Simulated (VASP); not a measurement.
# PW (Pnma) in VASP: notebook

The runs below take PW through single point, with PBEsol.

Everything below comes from runs of VASP 6.6.1. Logs are shortened: lines on timing, memory, paths and dates and some standing lists are left out, and cuts for length are marked.

## (1) The cell of the first run

Symmetry: Pnma, No. 62, orthorhombic system. Conventional cell: a = 5.690 Å, b = 3.226 Å, c = 6.223 Å, α = 90.00°, β = 90.00°, γ = 90.00°. Within 3.2 Å of P (site symmetry m) lie 6 W at 2.46 to 2.53 Å and 2 P at 2.75 Å. W (site symmetry m) has 6 P at 2.46 to 2.53 Å and 4 W at 2.85 to 2.95 Å within 3.2 Å.

## (2) Single point, PBEsol

Input file INCAR:

```
SYSTEM = PW
ALGO = Normal
EDIFF = 1E-6
ENCUT = 520
GGA = PS
ISIF = 2
ISMEAR = 0
LASPH = .True.
LCHARG = .True.
LELF = .True.
LREAL = .False.
LVHAR = .True.
LWAVE = .False.
NBANDS = 48
NELM = 100
PREC = Accurate
SIGMA = 0.1
```

Input file KPOINTS:

```
k-points
0
Gamma
  6 12 6
  0 0 0
```

Input file POSCAR:

```
PW
1.0
    5.6901624411      0.0000000000      0.0000000000
    0.0000000000      3.2256130310      0.0000000000
    0.0000000000      0.0000000000      6.2233685202
P W
4 4
Direct
    0.8178626251      0.7500000000      0.5649648923
    0.1821373749      0.2500000000      0.4350351077
    0.6821373749      0.2500000000      0.0649648923
    0.3178626251      0.7500000000      0.9350351077
   -0.0133186350      0.7500000000      0.1880964440
    0.0133186350      0.2500000000      0.8119035560
    0.5133186350      0.2500000000      0.6880964440
    0.4866813650      0.7500000000      0.3119035560
```

Potentials or basis: VASP PAW PBE potentials, release 64 (P, W_sv).

Started as:

```bash
cat potpaw_PBE.64/P/POTCAR potpaw_PBE.64/W_sv/POTCAR > POTCAR
mpirun -np 1 vasp_std > vasp.out
```

OUTCAR:

```text
SYSTEM = PW
   EDIFF = 1E-6
   ENCUT = 520
   GGA = PS
   ISIF = 2
   ISMEAR = 0
   LASPH = .True.
   LREAL = .False.
   NELM = 100
   PREC = Accurate

 ion  position               nearest neighbor table
   1  0.818  0.750  0.565-   8 2.46   7 2.49   7 2.49   6 2.49   6 2.49   5 2.53   2 2.75   2 2.75

   2  0.182  0.250  0.435-   7 2.46   8 2.49   8 2.49   5 2.49   5 2.49   6 2.53   1 2.75   1 2.75

   3  0.682  0.250  0.065-   6 2.46   5 2.49   5 2.49   8 2.49   8 2.49   7 2.53   4 2.75   4 2.75

   4  0.318  0.750  0.935-   5 2.46   6 2.49   6 2.49   7 2.49   7 2.49   8 2.53   3 2.75   3 2.75

   5  0.987  0.750  0.188-   4 2.46   3 2.49   3 2.49   2 2.49   2 2.49   1 2.53   6 2.85   6 2.85
                             8 2.95   8 2.95
   6  0.013  0.250  0.812-   3 2.46   4 2.49   4 2.49   1 2.49   1 2.49   2 2.53   5 2.85   5 2.85
                             7 2.95   7 2.95
   7  0.513  0.250  0.688-   2 2.46   1 2.49   1 2.49   4 2.49   4 2.49   3 2.53   8 2.85   8 2.85
                             6 2.95   6 2.95
   8  0.487  0.750  0.312-   1 2.46   2 2.49   2 2.49   3 2.49   3 2.49   4 2.53   7 2.85   7 2.85
                             5 2.95   5 2.95

  LATTYP: Found a simple orthorhombic cell.
 ALAT       =     3.2256130310
 B/A-ratio  =     1.7640561302
 C/A-ratio  =     1.9293599264

  Lattice vectors:

 A1 = (   0.0000000000,  -3.2256130310,   0.0000000000)
 A2 = (   5.6901624411,   0.0000000000,   0.0000000000)
 A3 = (   0.0000000000,   0.0000000000,   6.2233685202)

Analysis of symmetry for initial positions (statically):
=====================================================================
 Subroutine PRICEL returns:
 Original cell was already a primitive cell.

 Routine SETGRP: Setting up the symmetry group for a
 simple orthorhombic supercell.

 Subroutine GETGRP returns: Found  8 space group operations
 (whereof  2 operations were pure point group operations)
 out of a pool of  8 trial point group operations.

The static configuration has the point symmetry S_2 .
 The point group associated with its full space group is D_2h.

Analysis of symmetry for dynamics (positions and initial velocities):
=====================================================================
 Subroutine PRICEL returns:
 Original cell was already a primitive cell.

 Routine SETGRP: Setting up the symmetry group for a
 simple orthorhombic supercell.

 Subroutine GETGRP returns: Found  8 space group operations
 (whereof  2 operations were pure point group operations)
 out of a pool of  8 trial point group operations.

The dynamic configuration has the point symmetry S_2 .
 The point group associated with its full space group is D_2h.

 Subroutine INISYM returns: Found  8 space group operations
 (whereof  2 operations are pure point group operations),
 and found     1 'primitive' translations

----------------------------------------------------------------------------------------

                                     Primitive cell

  volume of cell :     114.2253

  direct lattice vectors                    reciprocal lattice vectors
     5.690162441  0.000000000  0.000000000     0.175741907  0.000000000  0.000000000
     0.000000000  3.225613031  0.000000000     0.000000000  0.310018589  0.000000000
     0.000000000  0.000000000  6.223368520     0.000000000  0.000000000  0.160684683

  length of vectors
     5.690162441  3.225613031  6.223368520     0.175741907  0.310018589  0.160684683

  position of ions in fractional coordinates (direct lattice)
     0.817862625  0.750000000  0.564964892
     0.182137375  0.250000000  0.435035108
     0.682137375  0.250000000  0.064964892
     0.317862625  0.750000000  0.935035108
     0.986681365  0.750000000  0.188096444
     0.013318635  0.250000000  0.811903556
     0.513318635  0.250000000  0.688096444
     0.486681365  0.750000000  0.311903556

  ion indices of the primitive-cell ions
   primitive index   ion index
                 1           1
                 2           2
                 3           3
                 4           4
                 5           5
                 6           6
                 7           7
                 8           8

----------------------------------------------------------------------------------------

 KPOINTS: k-points

Automatic generation of k-mesh.
 Grid dimensions read from file:
 generate k-points for:    6   12    6

 Generating k-lattice:

  Cartesian coordinates                     Fractional coordinates (reciprocal lattice)
     0.029290318  0.000000000  0.000000000     0.166666667  0.000000000  0.000000000
     0.000000000  0.025834882  0.000000000     0.000000000  0.083333333  0.000000000
     0.000000000  0.000000000  0.026780781     0.000000000  0.000000000  0.166666667

  Length of vectors
     0.029290318  0.025834882  0.026780781

  Shift w.r.t. Gamma in fractional coordinates (k-lattice)
     0.000000000  0.000000000  0.000000000

 Subroutine IBZKPT returns following result:
 ===========================================

 Found    112 irreducible k-points:

 Following reciprocal coordinates:
            Coordinates               Weight
  0.000000  0.000000  0.000000      1.000000
  0.166667  0.000000  0.000000      2.000000
  0.333333  0.000000  0.000000      2.000000
  0.500000  0.000000  0.000000      1.000000
  0.000000  0.083333  0.000000      2.000000
  0.166667  0.083333  0.000000      4.000000
[... 16 lines left out ...]
  0.333333  0.416667  0.000000      4.000000
  0.500000  0.416667  0.000000      2.000000
 [... further k-points ...]
   k-points           NKPTS =    112   k-points in BZ     NKDIM =    112   number of bands    NBANDS=     48
   number of dos      NEDOS =    301   number of ions     NIONS =      8
   total plane-waves  NPLWV =  48384
   dimension x,y,z NGX =    42 NGY =   24 NGZ =   48
   dimension x,y,z NGXF=    84 NGYF=   48 NGZF=   96
   ions per type =               4   4
   NGX,Y,Z   is equivalent  to a cutoff of  12.27, 12.37, 12.82 a.u.
   NGXF,Y,Z  is equivalent  to a cutoff of  24.54, 24.74, 25.64 a.u.
 SYSTEM =  PW
   PREC   = accura    normal or accurate (medium, high low for compatibility)
   ISTART =      0    job   : 0-new  1-cont  2-samecut
   ICHARG =      2    charge: 1-file 2-atom 10-const
   ISPIN  =      1    spin polarized calculation?
   LNONCOLLINEAR =      F non collinear calculations
   LSORBIT =      F    spin-orbit coupling
   LASPH  =      T    aspherical Exc in radial PAW
   ENCUT  =  520.0 eV  38.22 Ry    6.18 a.u.  10.58  6.00 11.57*2*pi/ulx,y,z
   NELM   =    100;   NELMIN=  2; NELMDL= -5     # of ELM steps
   EDIFF  = 0.1E-05   stopping-criterion for ELM
   LREAL  =      F    real-space projection
   EDIFFG = 0.1E-04   stopping-criterion for IOM
   NSW    =      0    number of steps for IOM
   IBRION =     -1    ionic relax: 0-MD 1-quasi-New 2-CG
   NFREE  =      0    steps in history (QN), initial steepest desc. (CG)
   ISIF   =      2    stress and relaxation
   ISYM   =      2    0-nonsym 1-usesym 2-fastsym
   POTIM  = 0.5000    time-step for ionic-motion
   TEBEG  =    0.0;   TEEND  =   0.0 temperature during run
   PSTRESS=    0.0 pullay stress
   NELECT =      76.0000    total number of electrons
   NUPDOWN=      -1.0000    fix difference up-down
   EMIN   =  10.00;   EMAX   =-10.00  energy-range for DOS
   EFERMI =   0.00;   METHOD = LEGACY
   ISMEAR =     0;   SIGMA  =   0.10  broadening in eV -4-tet -1-fermi 0-gaus
   EFERMI_NEDOS =   21; number of points for ismear=-14 and -15
   IALGO  =     38    algorithm
   IMIX   =      4    mixing-type and parameters
     AMIX     =   0.40;   BMIX     =  1.00
     AMIX_MAG =   1.60;   BMIX_MAG =  1.00
  volume/ion in A,a.u.               =      14.28        96.35
  Fermi-wavevector in a.u.,A,eV,Ry     =   1.429196  2.700789 27.791288  2.042602
  Thomas-Fermi vector in A             =   2.549176
   LORBIT       =      0    0 simple, 1 ext, 2 COOP (PROOUT), +10 PAW based schemes
   GGA     = PS    functional components
   LHFCALC =     F    Hartree Fock is set to
   AEXX    =    0.0000 exact exchange contribution
   IVDW    =     0    specifies the selected vdW correction
   LEPSILON=     F    determine dielectric tensor
   LRPA    =     F    only Hartree local field effects (RPA)
 non-spin polarized calculation
 Gauss-broadening in eV      SIGMA  =   0.10
  energy-cutoff  :      520.00
  volume of cell :      114.23
 maximum number of plane-waves:      3112
   NGX = 21   NGY = 11   NGZ = 23

 number of electron      76.0000004 magnetization

 Free energy of the ion-electron system (eV)
  ---------------------------------------------------
  ext. energy  EPLUGINS =         0.00000000
  ---------------------------------------------------
  free energy    TOTEN  =       -81.95729626 eV

  energy without entropy =      -81.94136109  energy(sigma->0) =      -81.94932867

 E-fermi :  11.5117     XC(G=0): -12.9180

 val. band max:       11.4995272588   @ k =   0.0000   0.2500   0.1667
 cond. band min:      11.5164568653   @ k =   0.5000   0.3333   0.0000
 fundamental gap:      0.0169296065
 Fermi energy:        11.5117475309

 k-point     1 :       0.0000    0.0000    0.0000
  band No.  band energies     occupation
      1     -62.7255      2.00000
      2     -62.7011      2.00000
      3     -62.6881      2.00000
      4     -62.6637      2.00000
      5     -27.3162      2.00000
      6     -27.2504      2.00000
[... 40 lines left out ...]
     47      14.9877      0.00000
     48      15.0724      0.00000

 k-point     2 :       0.1667    0.0000    0.0000
  band No.  band energies     occupation
      1     -62.7239      2.00000
      2     -62.7027      2.00000
      3     -62.6865      2.00000
      4     -62.6654      2.00000
      5     -27.3008      2.00000
      6     -27.2278      2.00000
[... 1114 lines left out ...]
 k-point    24 :       0.5000    0.4167    0.0000
  band No.  band energies     occupation
      1     -62.6930      2.00000
      2     -62.6930      2.00000
      3     -62.6833      2.00000
      4     -62.6833      2.00000
      5     -27.2068      2.00000
      6     -27.2068      2.00000
[... 40 lines left out ...]
     47      14.9954      0.00000
     48      14.9954      0.00000

 [... further k-points ...]

------------------------ aborting loop because EDIFF is reached ----------------------------------------

  FORCE on cell =-STRESS in cart. coord.  units (eV):
  Direction    XX          YY          ZZ          XY          YZ          ZX
  --------------------------------------------------------------------------------------
  -------------------------------------------------------------------------------------
  Total        0.3234502      0.2702912      0.2580273      0.0000000      0.0000000      0.0000000
  in kB        4.5368620      3.7912291      3.6192102      0.0000000      0.0000000      0.0000000
  external PRESSURE =       3.9824338 kB  Pullay stress =       0.0000000 kB

 VOLUME and BASIS-vectors are now :
 -----------------------------------------------------------------------------
  energy-cutoff  :      520.00
  volume of cell :      114.23
      direct lattice vectors                 reciprocal lattice vectors
     5.690162441  0.000000000  0.000000000     0.175741907  0.000000000  0.000000000
     0.000000000  3.225613031  0.000000000     0.000000000  0.310018589  0.000000000
     0.000000000  0.000000000  6.223368520     0.000000000  0.000000000  0.160684683

 POSITION                                       TOTAL-FORCE (eV/Angst)
 -----------------------------------------------------------------------------------
      4.65377      2.41921      3.51598         0.009059     -0.000000     -0.000281
      1.03639      0.80640      2.70738        -0.009059     -0.000000      0.000281
      3.88147      0.80640      0.40430        -0.009059     -0.000000     -0.000281
      1.80869      2.41921      5.81907         0.009059     -0.000000      0.000281
      5.61438      2.41921      1.17059        -0.002101      0.000000      0.005408
      0.07579      0.80640      5.05278         0.002101     -0.000000     -0.005408
      2.92087      0.80640      4.28228         0.002101     -0.000000      0.005408
      2.76930      2.41921      1.94109        -0.002101      0.000000     -0.005408
 -----------------------------------------------------------------------------------
    total drift:                               -0.000000     -0.000000      0.000000

  FREE ENERGIE OF THE ION-ELECTRON SYSTEM (eV)
  ---------------------------------------------------
  free  energy   TOTEN  =       -81.9572962574 eV

  energy  without entropy=      -81.9413610887  energy(sigma->0) =      -81.94932867
```

It took 3.1 min on 1 thread of Intel Xeon 6975P-C (Granite Rapids), shared host; peak memory 0.53 GiB.

What came out:

* Free energy: -81.9573 eV
* Pressure: 0.4 GPa
* Largest force: 0.009 eV/Å
* Band gap on the k mesh: zero (band 38 reaches 12.49 eV, above the bottom of band 39 at 10.98 eV)

Forces on the atoms (eV/Å):
```
P    0.009  0.000  0.000
P   -0.009  0.000  0.000
P   -0.009  0.000  0.000
P    0.009  0.000  0.000
W   -0.002  0.000  0.005
W    0.002  0.000 -0.005
W    0.002  0.000  0.005
W   -0.002  0.000 -0.005
```

Stress tensor (GPa, compression positive):
```
0.45 0.00 0.00
0.00 0.38 0.00
0.00 0.00 0.36
```

Caveat: the PAW data sets were made with another functional, which shifts forces and pressure a little; spin-orbit coupling is left out, which moves the levels of the heavy elements.

(Continued in part 2 of 2.)
